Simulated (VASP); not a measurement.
# SnH5CN2Cl3 (Amm2) in VASP: settings compared

SnH5CN2Cl3 is run at these levels: PBE-based global hybrid with 5 % exact exchange, PBE-based global hybrid with 15 % exact exchange, PBE-based global hybrid with 35 % exact exchange; tasks: single point.

Everything below comes from runs of VASP 6.6.1. Logs are shortened: lines on timing, memory, paths and dates and some standing lists are left out, and cuts for length are marked.

## 1. The cell of the first run

The structure is orthorhombic, space group Amm2 (No. 38). Conventional cell: a = 6.040 Å, b = 7.718 Å, c = 8.308 Å, α = 90.00°, β = 90.00°, γ = 90.00°. Within 3.6 Å of Sn (site symmetry mm2) lie 6 Cl at 2.74 to 3.03 Å and 2 H at 3.43 Å. H (site symmetry m) has 1 N at 1.02 Å within 1.4 Å. Within 1.4 Å of H (site symmetry m) lie 1 N at 1.01 Å. H (site symmetry mm2) has 1 C at 1.09 Å within 1.5 Å. C (site symmetry mm2) has 1 H at 1.09 Å and 2 N at 1.31 Å within 1.5 Å. Within 1.4 Å of N (site symmetry m) lie 2 H at 1.01 to 1.02 Å and 1 C at 1.31 Å. Within 3.6 Å of Cl (site symmetry m) lie 8 H at 2.67 to 3.60 Å and 2 Sn at 2.74 to 2.94 Å and 4 N at 3.37 to 3.41 Å. Cl (site symmetry mm2) has 3 H at 2.83 to 3.02 Å and 2 Sn at 3.03 Å within 3.7 Å.

## 2. Single point, PBE-based global hybrid with 5 % exact exchange

File POSCAR:

```
SnH5CN2Cl3
1.0
    6.0404870000      0.0000000000      0.0000000000
    0.0000000000      3.8591910000      4.1538850000
    0.0000000000     -3.8591910000      4.1538850000
Sn H C N Cl
1 5 1 2 3
Direct
    0.5000000000      0.3722510000      0.3722510000
    0.2054960000      0.7255080000      0.7255080000
    0.7945040000      0.7255080000      0.7255080000
    0.3296830000      0.9161760000      0.9161760000
    0.6703170000      0.9161760000      0.9161760000
    0.0000000000      0.0533220000      0.0533220000
    0.0000000000      0.9217170000      0.9217170000
    0.1910860000      0.8475810000      0.8475810000
    0.8089140000      0.8475810000      0.8475810000
    0.5000000000      0.8558120000      0.3512150000
    0.5000000000      0.3512150000      0.8558120000
    0.0000000000      0.3939510000      0.3939510000
```

File INCAR.step1:

```
SYSTEM = SnH5CN2Cl3
PREC = Accurate ; ENCUT = 520
EDIFF = 1E-5 ; ISMEAR = 0
SIGMA = 0.01 ; LREAL = .FALSE.
LASPH = .TRUE. ; NELM = 80
ALGO = Normal ; ISIF = 2
LWAVE = .TRUE. ; LCHARG = .FALSE.
NBANDS = 39 ; GGA = PE
LUSENCCL = .FALSE.
```

File INCAR.step2:

```
SYSTEM = SnH5CN2Cl3
PREC = Accurate ; ENCUT = 520
EDIFF = 1E-7 ; ISMEAR = 0
SIGMA = 0.01 ; LREAL = .FALSE.
LASPH = .TRUE. ; NELM = 80
ALGO = Normal ; ISIF = 2
LWAVE = .FALSE. ; LCHARG = .FALSE.
GGA = PE ; LHFCALC = .TRUE.
AEXX = 0.05 ; PRECFOCK = Fast
NBANDS = 39 ; ISTART = 1
LUSENCCL = .FALSE.
```

File KPOINTS:

```
regular mesh
0
G
  2 2 2
  0 0 0
```

Potentials or basis: VASP PAW PBE potentials, release 64 (Sn_d, H, C, N, Cl).

The run is started by

```console
cat potpaw_PBE.64/Sn_d/POTCAR potpaw_PBE.64/H/POTCAR potpaw_PBE.64/C/POTCAR potpaw_PBE.64/N/POTCAR potpaw_PBE.64/Cl/POTCAR > POTCAR
cp INCAR.step1 INCAR
mpirun -np 1 vasp_std > vasp.out
cp INCAR.step2 INCAR
mpirun -np 1 vasp_std > vasp.out
```

OUTCAR:

```text
SYSTEM = SnH5CN2Cl3
   PREC = Accurate
   ENCUT = 520
   EDIFF = 1E-7
   ISMEAR = 0
   LREAL = .FALSE.
   LASPH = .TRUE.
   NELM = 80
   ISIF = 2
   GGA = PE
   LHFCALC = .TRUE.
   AEXX = 0.05
   PRECFOCK = Fast
   ISTART = 1

 ion  position               nearest neighbor table
   1  0.500  0.372  0.372-  10 2.74  11 2.74  11 2.94  10 2.94  12 3.03  12 3.03
   2  0.205  0.726  0.726-   8 1.02
   3  0.795  0.726  0.726-   9 1.02
   4  0.330  0.916  0.916-   8 1.01
   5  0.670  0.916  0.916-   9 1.01
   6  0.000  0.053  0.053-   7 1.09
   7  0.000  0.922  0.922-   6 1.09   8 1.31   9 1.31
   8  0.191  0.848  0.848-   4 1.01   2 1.02   7 1.31
   9  0.809  0.848  0.848-   5 1.01   3 1.02   7 1.31
  10  0.500  0.856  0.351-   1 2.74   1 2.94
  11  0.500  0.351  0.856-   1 2.74   1 2.94
  12  0.000  0.394  0.394-   1 3.03   1 3.03

  LATTYP: Found a base centered orthorhombic cell.
 ALAT       =     7.7183820000
 B/A-ratio  =     1.0763616001
 C/A-ratio  =     0.7826105264

  Lattice vectors:

 A1 = (   0.0000000000,   3.8591910000,  -4.1538850000)
 A2 = (   0.0000000000,   3.8591910000,   4.1538850000)
 A3 = (   6.0404870000,   0.0000000000,   0.0000000000)

Analysis of symmetry for initial positions (statically):
=====================================================================
 Subroutine PRICEL returns:
 Original cell was already a primitive cell.

 Routine SETGRP: Setting up the symmetry group for a
 base centered orthorhombic supercell.

 Subroutine GETGRP returns: Found  4 space group operations
 (whereof  4 operations were pure point group operations)
 out of a pool of  8 trial point group operations.

The static configuration has the point symmetry C_2v.

Analysis of symmetry for dynamics (positions and initial velocities):
=====================================================================
 Subroutine PRICEL returns:
 Original cell was already a primitive cell.

 Routine SETGRP: Setting up the symmetry group for a
 base centered orthorhombic supercell.

 Subroutine GETGRP returns: Found  4 space group operations
 (whereof  4 operations were pure point group operations)
 out of a pool of  8 trial point group operations.
[... 116 lines left out ...]
   EFERMI =   0.00;   METHOD = LEGACY
   ISMEAR =     0;   SIGMA  =   0.01  broadening in eV -4-tet -1-fermi 0-gaus
   EFERMI_NEDOS =   21; number of points for ismear=-14 and -15
   IALGO  =     38    algorithm
   IMIX   =      1    mixing-type and parameters
     AMIX     =   0.40;   BMIX     =  1.00
     AMIX_MAG =   1.60;   BMIX_MAG =  1.00
  volume/ion in A,a.u.               =      16.14       108.91
  Fermi-wavevector in a.u.,A,eV,Ry     =   1.069519  2.021098 15.563309  1.143871
  Thomas-Fermi vector in A             =   2.205201
   LORBIT       =      0    0 simple, 1 ext, 2 COOP (PROOUT), +10 PAW based schemes
   GGA     = PE    functional components
   LHFCALC =     T    Hartree Fock is set to
   PRECFOCK=fast      Normal, Fast or Accurate (Low or Medium for compatibility)
   ENCUT4O =  -1.0   cutoff for four orbital integrals eV
   NKREDX  =     1    reduce k-point grid by
   NKREDY  =     1    reduce k-point grid by
   NKREDZ  =     1    reduce k-point grid by
   AEXX    =    0.0500 exact exchange contribution
   HFSCREEN=    0.0000 screening length (either q_TF or 0.3 A-1)
   HFSCREENC=   0.0000 screening length for correlation (either q_TF or 0.3 A-1)
   ENCUTFOCK=  -1.0 apply spherical cutoff to Coloumb kernel
   IVDW    =     0    specifies the selected vdW correction
   LEPSILON=     F    determine dielectric tensor
   LRPA    =     F    only Hartree local field effects (RPA)
 non-spin polarized calculation
 Gauss-broadening in eV      SIGMA  =   0.01
  energy-cutoff  :      520.00
  volume of cell :      193.67
 maximum number of plane-waves:      5268
 NGX is ok and might be reduce to    48
  NGX = 28; NGY = 24; NGZ = 24

 number of electron      53.9999998 magnetization

 Free energy of the ion-electron system (eV)
  ---------------------------------------------------
  ext. energy  EPLUGINS =         0.00000000
  ---------------------------------------------------
  free energy    TOTEN  =       -61.16615413 eV

  energy without entropy =      -61.16615413  energy(sigma->0) =      -61.16615413

 E-fermi :   1.3520     XC(G=0):  -7.5235

 val. band max:        1.3071437215   @ k =   0.5000   0.5000   0.5000
 cond. band min:       2.8517449521   @ k =   0.5000   0.5000   0.5000
 fundamental gap:      1.5446012306
 Fermi energy:         1.3520432136

 k-point     1 :       0.0000    0.0000    0.0000
  band No.  band energies     occupation
      1     -20.9061      2.00000
      2     -20.8881      2.00000
      3     -20.8816      2.00000
      4     -20.8802      2.00000
      5     -20.8785      2.00000
      6     -19.9091      2.00000
[... 241 lines left out ...]
     38       9.5974      0.00000
     39      10.0083      0.00000

------------------------ aborting loop because EDIFF is reached ----------------------------------------

  FORCE on cell =-STRESS in cart. coord.  units (eV):
  Direction    XX          YY          ZZ          XY          YZ          ZX
  --------------------------------------------------------------------------------------
  -------------------------------------------------------------------------------------
  Total        0.4334711      1.1763559      1.4684585      0.0000000      0.0000000      0.0000000
  in kB        3.5860641      9.7318775     12.1484137      0.0000000      0.0000000      0.0000000
  external PRESSURE =       8.4887851 kB  Pullay stress =       0.0000000 kB

 VOLUME and BASIS-vectors are now :
 -----------------------------------------------------------------------------
  energy-cutoff  :      520.00
  volume of cell :      193.67
      direct lattice vectors                 reciprocal lattice vectors
     6.040487000  0.000000000  0.000000000     0.165549566  0.000000000 -0.000000000
     0.000000000  3.859191000  4.153885000    -0.000000000  0.129560833  0.120369245
     0.000000000 -3.859191000  4.153885000     0.000000000 -0.129560833  0.120369245

 POSITION                                       TOTAL-FORCE (eV/Angst)
 -----------------------------------------------------------------------------------
      3.02024      0.00000      3.09258         0.000000      0.000000      0.244561
      1.24130      0.00000      6.02735         0.000201      0.000000      0.074118
      4.79919      0.00000      6.02735        -0.000201      0.000000      0.074118
      1.99145      0.00000      7.61138        -0.069003      0.000000     -0.032981
      4.04904      0.00000      7.61138         0.069003      0.000000     -0.032981
      0.00000      0.00000      0.44299         0.000000      0.000000     -0.033554
      0.00000      0.00000      7.65741         0.000000      0.000000     -0.103000
      1.15425      0.00000      7.04151        -0.063385      0.000000      0.043494
      4.88623      0.00000      7.04151         0.063385      0.000000      0.043494
      3.02024      1.94734      5.01385         0.000000     -0.103684     -0.211878
      3.02024     -1.94734      5.01385         0.000000      0.103684     -0.211878
      0.00000      0.00000      3.27285         0.000000      0.000000      0.146487
 -----------------------------------------------------------------------------------
    total drift:                               -0.000000      0.000007     -0.001549

  FREE ENERGIE OF THE ION-ELECTRON SYSTEM (eV)
  ---------------------------------------------------
  free  energy   TOTEN  =       -61.1661541320 eV

  energy  without entropy=      -61.1661541320  energy(sigma->0) =      -61.16615413
```

OUTCAR.step1:

```text
SYSTEM = SnH5CN2Cl3
   PREC = Accurate
   ENCUT = 520
   EDIFF = 1E-5
   ISMEAR = 0
   LREAL = .FALSE.
   LASPH = .TRUE.
[... 494 lines left out ...]
      3.02024      1.94734      5.01385        -0.000000     -0.091689     -0.204657
      3.02024     -1.94734      5.01385        -0.000000      0.091689     -0.204657
      0.00000      0.00000      3.27285        -0.000000     -0.000000      0.148581
 -----------------------------------------------------------------------------------
    total drift:                                0.000000      0.000003     -0.001982

  FREE ENERGIE OF THE ION-ELECTRON SYSTEM (eV)
  ---------------------------------------------------
  free  energy   TOTEN  =       -58.1118768305 eV

  energy  without entropy=      -58.1118768305  energy(sigma->0) =      -58.11187683
```

Wall time 88 s (1 × NVIDIA H100 80GB with 1 thread of AMD EPYC 7R13 (Zen 3), shared host); peak memory 1.3 GiB.

What came out:

| Item | Value |
| --- | --- |
| Free energy | -61.1662 eV |
| Pressure | 0.8 GPa |
| Largest force | 0.245 eV/Å |
| Band gap on the k mesh | 1.54 eV |

Forces on the atoms (eV/Å):
```
Sn   0.000  0.000  0.245
H    0.000  0.000  0.074
H    0.000  0.000  0.074
H   -0.069  0.000 -0.033
H    0.069  0.000 -0.033
H    0.000  0.000 -0.034
C    0.000  0.000 -0.103
N   -0.063  0.000  0.043
N    0.063  0.000  0.043
Cl   0.000 -0.104 -0.212
Cl   0.000  0.104 -0.212
Cl   0.000  0.000  0.146
```

Stress tensor (GPa, compression positive):
```
0.36 0.00 0.00
0.00 0.97 0.00
0.00 0.00 1.21
```

Levels at points of the mesh, in eV from the valence-band top:
```tsv
k point	band 23	band 24	band 25	band 26	band 27	band 28	band 29	band 30	band 31	band 32
(0.00, 0.00, 0.00)	-2.75	-2.73	-2.47	-2.22	-2.01	3.12	4.09	4.69	5.36	5.46
(0.50, 0.00, 0.00)	-2.82	-2.32	-2.10	-2.05	-1.71	2.47	3.17	4.75	5.17	5.46
(0.00, 0.50, 0.00)	-2.83	-2.33	-2.31	-2.10	-1.68	2.57	3.16	4.27	5.00	5.09
(0.50, 0.50, 0.00)	-2.77	-2.43	-2.22	-1.96	-0.89	2.02	2.33	3.28	4.70	5.94
(0.00, 0.50, 0.50)	-2.52	-2.42	-2.20	-2.16	-0.66	2.08	2.09	3.30	3.83	5.28
(0.50, 0.50, 0.50)	-2.66	-2.51	-2.09	-1.92	0.00	1.54	1.88	1.95	3.36	6.04
```

Caveat: the k points lie up to 0.56 Å⁻¹ apart; the PAW data sets were made with another functional, which shifts forces and pressure a little; spin-orbit coupling is left out, which moves the levels of the heavy elements. A k mesh can miss the band edges.

[end of part 1 of 2]
